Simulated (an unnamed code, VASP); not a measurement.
# Ca3AlN3 (P2_1/c): VASP beside the unnamed code

Aim: how closely do two programs agree when they are given the same cell, functional and k mesh? Of the first pair: The structure shown is the start of the unnamed-code relaxation below; VASP solves that cell, so the two are compared at the walk's first step.

Method: plane waves, with VASP 6.6.1 beside it; PBE, in the unnamed code.

## (1) Set-up

The structure is monoclinic, space group P2_1/c (No. 14). Conventional cell: a = 6.863 Å, b = 6.113 Å, c = 9.783 Å, α = 90.00°, β = 93.81°, γ = 90.00°. Nearest to Ca lie 5 N at 2.30 to 2.79 Å. Nearest to Ca lie 5 N at 2.43 to 2.85 Å. Nearest to Ca lie 5 N at 2.36 to 2.79 Å. Al has 4 N at 1.89 to 1.95 Å nearest. Nearest to N lie 1 Al at 1.89 Å and 5 Ca at 2.30 to 2.85 Å. Nearest to N lie 1 Al at 1.90 Å and 6 Ca at 2.41 to 2.79 Å. Farther neighbours and most contacts between anions are not listed.

Structure file:

```cif
data_structure
_symmetry_space_group_name_H-M 'P 1'
_symmetry_Int_Tables_number 1
_cell_length_a 6.8631
_cell_length_b 6.1128
_cell_length_c 9.7826
_cell_angle_alpha 90.000
_cell_angle_beta 93.808
_cell_angle_gamma 90.000
_cell_volume 409.50
loop_
_atom_site_label
_atom_site_type_symbol
_atom_site_fract_x
_atom_site_fract_y
_atom_site_fract_z
_atom_site_occupancy
Ca1 Ca 0.35317 0.28251 0.80493 1
Ca2 Ca 0.64683 0.78251 0.69507 1
Ca3 Ca 0.64683 0.71749 0.19507 1
Ca4 Ca 0.35317 0.21749 0.30493 1
Ca5 Ca 0.62724 0.29277 0.57621 1
Ca6 Ca 0.37276 0.79277 0.92379 1
Ca7 Ca 0.37276 0.70723 0.42379 1
Ca8 Ca 0.62724 0.20723 0.07621 1
Ca9 Ca 0.92461 0.14180 0.85029 1
Ca10 Ca 0.07539 0.64180 0.64971 1
Ca11 Ca 0.07539 0.85820 0.14971 1
Ca12 Ca 0.92461 0.35820 0.35029 1
Al13 Al 0.15967 0.40961 0.06019 1
Al14 Al 0.84033 0.90961 0.43981 1
Al15 Al 0.84033 0.59039 0.93981 1
Al16 Al 0.15967 0.09039 0.56019 1
N17 N 0.66137 0.06803 0.32360 1
N18 N 0.33863 0.56803 0.17640 1
N19 N 0.33863 0.93197 0.67640 1
N20 N 0.66137 0.43197 0.82360 1
N21 N 0.25830 0.12499 0.02944 1
N22 N 0.74170 0.62499 0.47056 1
N23 N 0.74170 0.87501 0.97056 1
N24 N 0.25830 0.37501 0.52944 1
N25 N 0.89672 0.03847 0.61729 1
N26 N 0.10328 0.53847 0.88271 1
N27 N 0.10328 0.96153 0.38271 1
N28 N 0.89672 0.46153 0.11729 1
```

## (2) the unnamed code: relaxation, PBE

The unnamed code runs on its default PAW (the set named soft_2) files.

The two programs are compared at the cell with which this relaxation starts, whose forces are those of its first step.

File input.yaml:

```yaml
crystal:
  lattice:
    - [6.8630661, 0.0, 0.0]
    - [0.0, 6.1128468, 0.0]
    - [-0.6497132, 0.0, 9.7610387]
  atoms:
    - { symbol: Ca, position: [0.35317413, 0.28250597, 0.80492624] }
    - { symbol: Ca, position: [0.64682587, 0.78250597, 0.69507376] }
    - { symbol: Ca, position: [0.64682587, 0.71749403, 0.19507376] }
    - { symbol: Ca, position: [0.35317413, 0.21749403, 0.30492624] }
    - { symbol: Ca, position: [0.62723769, 0.29277214, 0.57621331] }
    - { symbol: Ca, position: [0.37276231, 0.79277214, 0.92378669] }
    - { symbol: Ca, position: [0.37276231, 0.70722786, 0.42378669] }
    - { symbol: Ca, position: [0.62723769, 0.20722786, 0.07621331] }
    - { symbol: Ca, position: [0.92460714, 0.14180261, 0.85029007] }
    - { symbol: Ca, position: [0.07539286, 0.64180261, 0.64970993] }
    - { symbol: Ca, position: [0.07539286, 0.85819739, 0.14970993] }
    - { symbol: Ca, position: [0.92460714, 0.35819739, 0.35029007] }
    - { symbol: Al, position: [0.15967348, 0.40960899, 0.06019039] }
    - { symbol: Al, position: [0.84032652, 0.90960899, 0.43980961] }
    - { symbol: Al, position: [0.84032652, 0.59039101, 0.93980961] }
    - { symbol: Al, position: [0.15967348, 0.09039101, 0.56019039] }
    - { symbol: "N", position: [0.66137004, 0.06802948, 0.32359644] }
    - { symbol: "N", position: [0.33862996, 0.56802948, 0.17640356] }
    - { symbol: "N", position: [0.33862996, 0.93197052, 0.67640356] }
    - { symbol: "N", position: [0.66137004, 0.43197052, 0.82359644] }
    - { symbol: "N", position: [0.25829865, 0.12499476, 0.02944061] }
    - { symbol: "N", position: [0.74170135, 0.62499476, 0.47055939] }
    - { symbol: "N", position: [0.74170135, 0.87500524, 0.97055939] }
    - { symbol: "N", position: [0.25829865, 0.37500524, 0.52944061] }
    - { symbol: "N", position: [0.89671616, 0.03847176, 0.61729336] }
    - { symbol: "N", position: [0.10328384, 0.53847176, 0.88270664] }
    - { symbol: "N", position: [0.10328384, 0.96152824, 0.38270664] }
    - { symbol: "N", position: [0.89671616, 0.46152824, 0.11729336] }
basis:
  ecutwfc: 420
  xc_grid: 2
hamiltonian:
  xc: pbe
kpoints:
  mp_grid: { grid: [4, 5, 3] }
scf:
  occupations: { method: fermi_dirac, width: 0.01 }
  max_iter: 150
output:
  forces: true
  stress: true
relax:
  f_tol: 0.01
  max_steps: 60
  cell: {}
checkpoint:
  write: "../pbe.run"
  compress: false
  write_wavefunctions: false
  write_every: 100000
```

Command:

```bash
$ dft run input.yaml --threads 4 --pin off --max-ram 5652MiB --backend cpu --events-out ev --progress --plain --runs-dir out
```

Numbers of over 12 decimals in the logs are rounded to 6 here.

Log:

```text
Engine: dft, aarch64-unknown-linux-gnu
Pseudopotentials: kind: paw
Pseudopotential: Ca, paw, valence charge 10, recommended cutoff 420 eV (normal), Ca.paw
Pseudopotential: Al, paw, valence charge 3, recommended cutoff 420 eV (normal), Al.paw
Pseudopotential: N, paw, valence charge 5, recommended cutoff 420 eV (normal), N.paw
Functional definition: PBE
  parameter kappa = 0.804
  parameter beta = 0.066725
  exchange = pbe_x(kappa = kappa, mu = beta*pi^2/3)
  correlation = pbe_c(beta = beta)
Crystal: 28 atoms, lattice volume = 409.504 Å³
Basis set: ecut = 420 eV, 8007 PW (Γ), exchange–correlation on 96×90×144 points (8 copies of the dense FFT grid, shifted against one another)
Bands: 124, of which v1, the nominal top of the filled ones, is band 96 counted from 1 (95 counted from 0)
Symmetry: 4 space group operations
Space group: P21/c (ITA 14), of the structure as read, at distance tolerance 7.4e-5 Å
k-points: 21 of 60
Non-local potential: Ca, projectors of the file, l = 0: 3, l = 1: 2, l = 2: 2
Non-local potential: Al, projectors of the file, l = 0: 2, l = 1: 2, l = 2: 1
Non-local potential: N, projectors of the file, l = 0: 2, l = 1: 2, l = 2: 1
PAW form: soft (Blöchl's): semilocal exchange-correlation on the pseudo side does not see the compensation charge
PAW one-centre angular grid: Ca, 110 points (default); XC on 64 Gauss nodes
PAW one-centre angular grid: Al, 110 points (default); XC on 64 Gauss nodes
PAW one-centre angular grid: N, 110 points (default); XC on 64 Gauss nodes
Initial density: superposition of atomic densities (neutral atoms: chi_scale 0, normalization atom), corrected by the library's trained network
Initial wavefunctions: pseudopotential atomic-orbital guess
Functional: x = pbe(κ = 0.804, μ = 0.219515), c = pbe(β = 0.066725)
SCF iter   1: F=—  HF=-28588.262666 eV  |F-HF|=—  |Δ(HF+E_count)|=         —  Δρ=2.20e-3  dr2=3.34e-2  ethr=1.77e-3  ⟨swp⟩=7.3  Hψ=11311  notcnv=0  defer=170
preconditioner: auto → Resta (q_TF=auto, 2.405 Å⁻¹)  ε∞=3.4  [insulator: Δε(μ)=2.589 eV  Ē_g=15.476 eV  σ=0.010 eV  W_gap=1.00  n_scr=102 (ndim 8)  ℏωp=23.8 eV  f_vac=0.000  D(μ)=0.00/eV (n_scr^D=0)  ε∞_Penn≈3.4]
SCF iter   2: F=—  HF=-28588.257542 eV  |F-HF|=—  |Δ(HF+E_count)|=   5.12e-3  Δρ=1.41e-3  dr2=8.48e-3  ethr=1.74e-5  ⟨swp⟩=2.5  Hψ=4149  notcnv=0  defer=465
SCF iter   3: F=—  HF=-28588.256985 eV  |F-HF|=—  |Δ(HF+E_count)|=   5.57e-4  Δρ=5.68e-4  dr2=1.60e-3  ethr=4.42e-6  ⟨swp⟩=2.0  Hψ=3182  notcnv=0  defer=465
SCF iter   4: F=—  HF=-28588.257389 eV  |F-HF|=—  |Δ(HF+E_count)|=   4.04e-4  Δρ=2.08e-4  dr2=2.36e-4  ethr=8.33e-7  ⟨swp⟩=2.0  Hψ=2965  notcnv=0  defer=465
SCF iter   5: F=—  HF=-28588.257464 eV  |F-HF|=—  |Δ(HF+E_count)|=   7.55e-5  Δρ=8.67e-5  dr2=3.93e-5  ethr=1.23e-7  ⟨swp⟩=2.0  Hψ=2987  notcnv=0  defer=465
SCF iter   6: F=—  HF=-28588.257523 eV  |F-HF|=—  |Δ(HF+E_count)|=   5.90e-5  Δρ=2.63e-5  dr2=2.83e-6  ethr=2.05e-8  ⟨swp⟩=2.0  Hψ=3093  notcnv=0  defer=465
SCF iter   7: F=—  HF=-28588.257525 eV  |F-HF|=—  |Δ(HF+E_count)|=   1.33e-6  Δρ=7.98e-6  dr2=3.30e-7  ethr=1.47e-9  ⟨swp⟩=2.0  Hψ=2895  notcnv=0  defer=465
SCF iter   8: F=-28588.257525 eV  HF=-28588.257525 eV  |F-HF|=4.93e-8  |Δ(HF+E_count)|=   1.11e-7  Δρ=4.48e-6  dr2=9.10e-8  ethr=5.21e-11  ⟨swp⟩=4.0  Hψ=7430  notcnv=0
SCF 1 converged in 8 iterations: F = -28588.257525 eV  dr2 = 9.10e-8
  greatest PAW one-centre occupation: 0.995 electrons in one spin orbital (limit 2), on the Ca atom at site 3 (counted from 0), in its partial waves of l = 0
relax step   1: F+E_penalty+E_count = -28588.25752471 eV  Δ(F+E_penalty+E_count) = +0.000e0 eV  max|allowed force component| = 2.367e-1 eV/Å  Δτ_max = 0.0000 Å  P = +1.634 GPa  Ω = 409.504 Å³  (8 SCF iters, dr2 threshold 1.00e-7 eV, accepted)
[...]
relax step   8: F+E_penalty+E_count = -28588.30976717 eV  Δ(F+E_penalty+E_count) = +2.742e-4 eV  max|allowed force component| = 1.622e-3 eV/Å  Δτ_max = 0.0011 Å  P = -0.000 GPa  Ω = 415.729 Å³  energy of the carried Pulay correction = -3.284e-4 eV  (6 SCF iters, dr2 threshold 9.54e-9 eV, accepted)
[...]
relax step   9: F+E_penalty+E_count = -28588.31016185 eV  Δ(F+E_penalty+E_count) = -3.947e-4 eV  max|allowed force component| = 1.620e-3 eV/Å  Δτ_max = 0.0000 Å  P = +0.001 GPa  Ω = 415.729 Å³  stress off target by 3.15e-3 GPa  SCF on the basis re-selected at this cell (its energy is not comparable with the rows above)  (5 SCF iters)
basis re-selected at this cell: Δ(F+E_penalty+E_count) = -3.947e-4 eV, ΔP = +0.001 GPa vs the last step (what re-selecting the basis moved, of the pressure what is left beyond the Pulay correction that the steps carried, after the strain that the cell walked since its last selection, with what the two solves' SCF thresholds leave and, on support functions, any second-order correction that the steps lacked; it is no m [...]
SCF converged after 5 iterations
Free energy (F): -28588.310162 eV
Harris-Foulkes:  -28588.310162 eV  (|F-HF|=1.46e-11)
Internal energy: -28588.310162 eV  (E = F + TS)
E sigma→0 (E₀):  -28588.310162 eV
Fermi energy:    9.244615 eV
--- Per-component energies (eV) ---
  E_band       = -1236.025878
  E_kinetic    = 5023.228967
  E_local      = -10106.135905  (includes V_loc(G=0)·N_el)
  E_nonlocal   = 1348.861098
  E_hartree    = 3314.461950
  E_xc         = -2550.107221
  E_vxc        = -3117.421256  (∫ρ·V_xc dr)
  E_paw        = -13693.420063  (= ΣΔE_a)
  E_vpaw       = -1013.483790  (= ΣTr[D̂ρ^β])
  E_aug_tail   = 0.001030  (compensation charges beyond the density's cutoff)
  E_ewald      = -11925.200019
  E_smearing   = -0.000000  (= −TS)
  E_closure    = -0.000000  (closes the sum)
  Σ components = -28588.310162   (vs F -28588.310162, Δ=0.00e0)
--- Forces (eV/Å), atoms counted from 1 ---
  atom   1  Ca    -0.00111571     0.00019042     0.00052804
  atom   2  Ca     0.00111571     0.00019042    -0.00052804
  atom   3  Ca     0.00111571    -0.00019042    -0.00052804
  atom   4  Ca    -0.00111571    -0.00019042     0.00052804
  atom   5  Ca     0.00073022     0.00094488    -0.00011472
  atom   6  Ca    -0.00073022     0.00094488     0.00011472
  atom   7  Ca    -0.00073022    -0.00094488     0.00011472
  atom   8  Ca     0.00073022    -0.00094488    -0.00011472
  atom   9  Ca     0.00099622     0.00028610    -0.00048152
  atom  10  Ca    -0.00099622     0.00028610     0.00048152
  atom  11  Ca    -0.00099622    -0.00028610     0.00048152
  atom  12  Ca     0.00099622    -0.00028610    -0.00048152
  atom  13  Al    -0.00162009    -0.00034752    -0.00027492
  atom  14  Al     0.00162009    -0.00034752     0.00027492
  atom  15  Al     0.00162009     0.00034752     0.00027492
  atom  16  Al    -0.00162009     0.00034752    -0.00027492
  atom  17  N     -0.00108869     0.00004174     0.00013685
  atom  18  N      0.00108869     0.00004174    -0.00013685
  atom  19  N      0.00108869    -0.00004174    -0.00013685
  atom  20  N     -0.00108869    -0.00004174     0.00013685
  atom  21  N      0.00117605    -0.00004835     0.00034125
  atom  22  N     -0.00117605    -0.00004835    -0.00034125
  atom  23  N     -0.00117605     0.00004835    -0.00034125
  atom  24  N      0.00117605     0.00004835     0.00034125
  atom  25  N      0.00095386    -0.00048469     0.00008536
  atom  26  N     -0.00095386    -0.00048469    -0.00008536
  atom  27  N     -0.00095386     0.00048469    -0.00008536
  atom  28  N      0.00095386     0.00048469     0.00008536
  max |Σ_I F_I| component: 1.63e-19 eV/Å
--- Stress (GPa, compression-positive) ---
        0.001766       0.000000       0.000925
        0.000000      -0.002375       0.000000
        0.000925       0.000000       0.002532
  P = ⅓ Tr σ = 0.0006 GPa (0.006 kbar)
--- Relaxed structure (7 steps of the walk, 7 accepted, 2 SCFs on fresh bases) ---
  F+E_penalty+E_count = -28588.31016185 eV   max|allowed force component| = 1.620e-3 eV/Å   (the final SCF, on the basis selected at the relaxed cell)
  cell:  # Å, volume = 415.7291 Å³
    - [6.893741, 5.207946621440528e-19, 0.00234545]
    - [4.638652662757181e-19, 6.140384, 8.351665390992078e-18]
    - [-0.649281, 1.3286698057671502e-17, 9.820877]
  atoms:
    - { symbol: Ca, position: [0.355271, 0.284046, 0.806135] }
    - { symbol: Ca, position: [0.644729, 0.784046, 0.693865] }
    - { symbol: Ca, position: [0.644729, 0.715954, 0.193865] }
    - { symbol: Ca, position: [0.355271, 0.215954, 0.306135] }
    - { symbol: Ca, position: [0.630102, 0.296316, 0.576920] }
    - { symbol: Ca, position: [0.369898, 0.796316, 0.923080] }
    - { symbol: Ca, position: [0.369898, 0.703684, 0.423080] }
    - { symbol: Ca, position: [0.630102, 0.203684, 0.076920] }
    - { symbol: Ca, position: [0.923863, 0.141005, 0.849082] }
    - { symbol: Ca, position: [0.076137, 0.641005, 0.650918] }
    - { symbol: Ca, position: [0.076137, 0.858995, 0.150918] }
    - { symbol: Ca, position: [0.923863, 0.358995, 0.349082] }
    - { symbol: Al, position: [0.160088, 0.408894, 0.061017] }
    - { symbol: Al, position: [0.839912, 0.908894, 0.438983] }
    - { symbol: Al, position: [0.839912, 0.591106, 0.938983] }
    - { symbol: Al, position: [0.160088, 0.091106, 0.561017] }
    - { symbol: N, position: [0.662839, 0.067674, 0.320558] }
    - { symbol: N, position: [0.337161, 0.567674, 0.179442] }
    - { symbol: N, position: [0.337161, 0.932326, 0.679442] }
    - { symbol: N, position: [0.662839, 0.432326, 0.820558] }
    - { symbol: N, position: [0.259314, 0.123315, 0.029677] }
    - { symbol: N, position: [0.740686, 0.623315, 0.470323] }
    - { symbol: N, position: [0.740686, 0.876685, 0.970323] }
    - { symbol: N, position: [0.259314, 0.376685, 0.529677] }
    - { symbol: N, position: [0.894704, 0.038115, 0.617289] }
    - { symbol: N, position: [0.105296, 0.538115, 0.882711] }
    - { symbol: N, position: [0.105296, 0.961885, 0.382711] }
    - { symbol: N, position: [0.894704, 0.461885, 0.117289] }
```

Run time: 2.9 min. Hardware: 4 threads of Arm Neoverse V1, shared host.

The column dr2 measures how far the density is from self-consistency, as an energy; F and HF (Harris–Foulkes) agree once it is small.

(Part 1 of 3 ends here.)

[Lines on the potential files, build, host, timing and source positions are cut from VASP's logs without a mark.]

[Logs are printed without paths, hosts, clocks, repeated set-up lines and the standing remarks that a program may print on its own settings, such as how far it seeks lower states.]

[Hosts, paths, dates, database ids (printed as entryN), source tags and the programs' standing remarks are cut or masked in the printed files.]

[VASP runs that did not converge can be left out without a line of their own.]
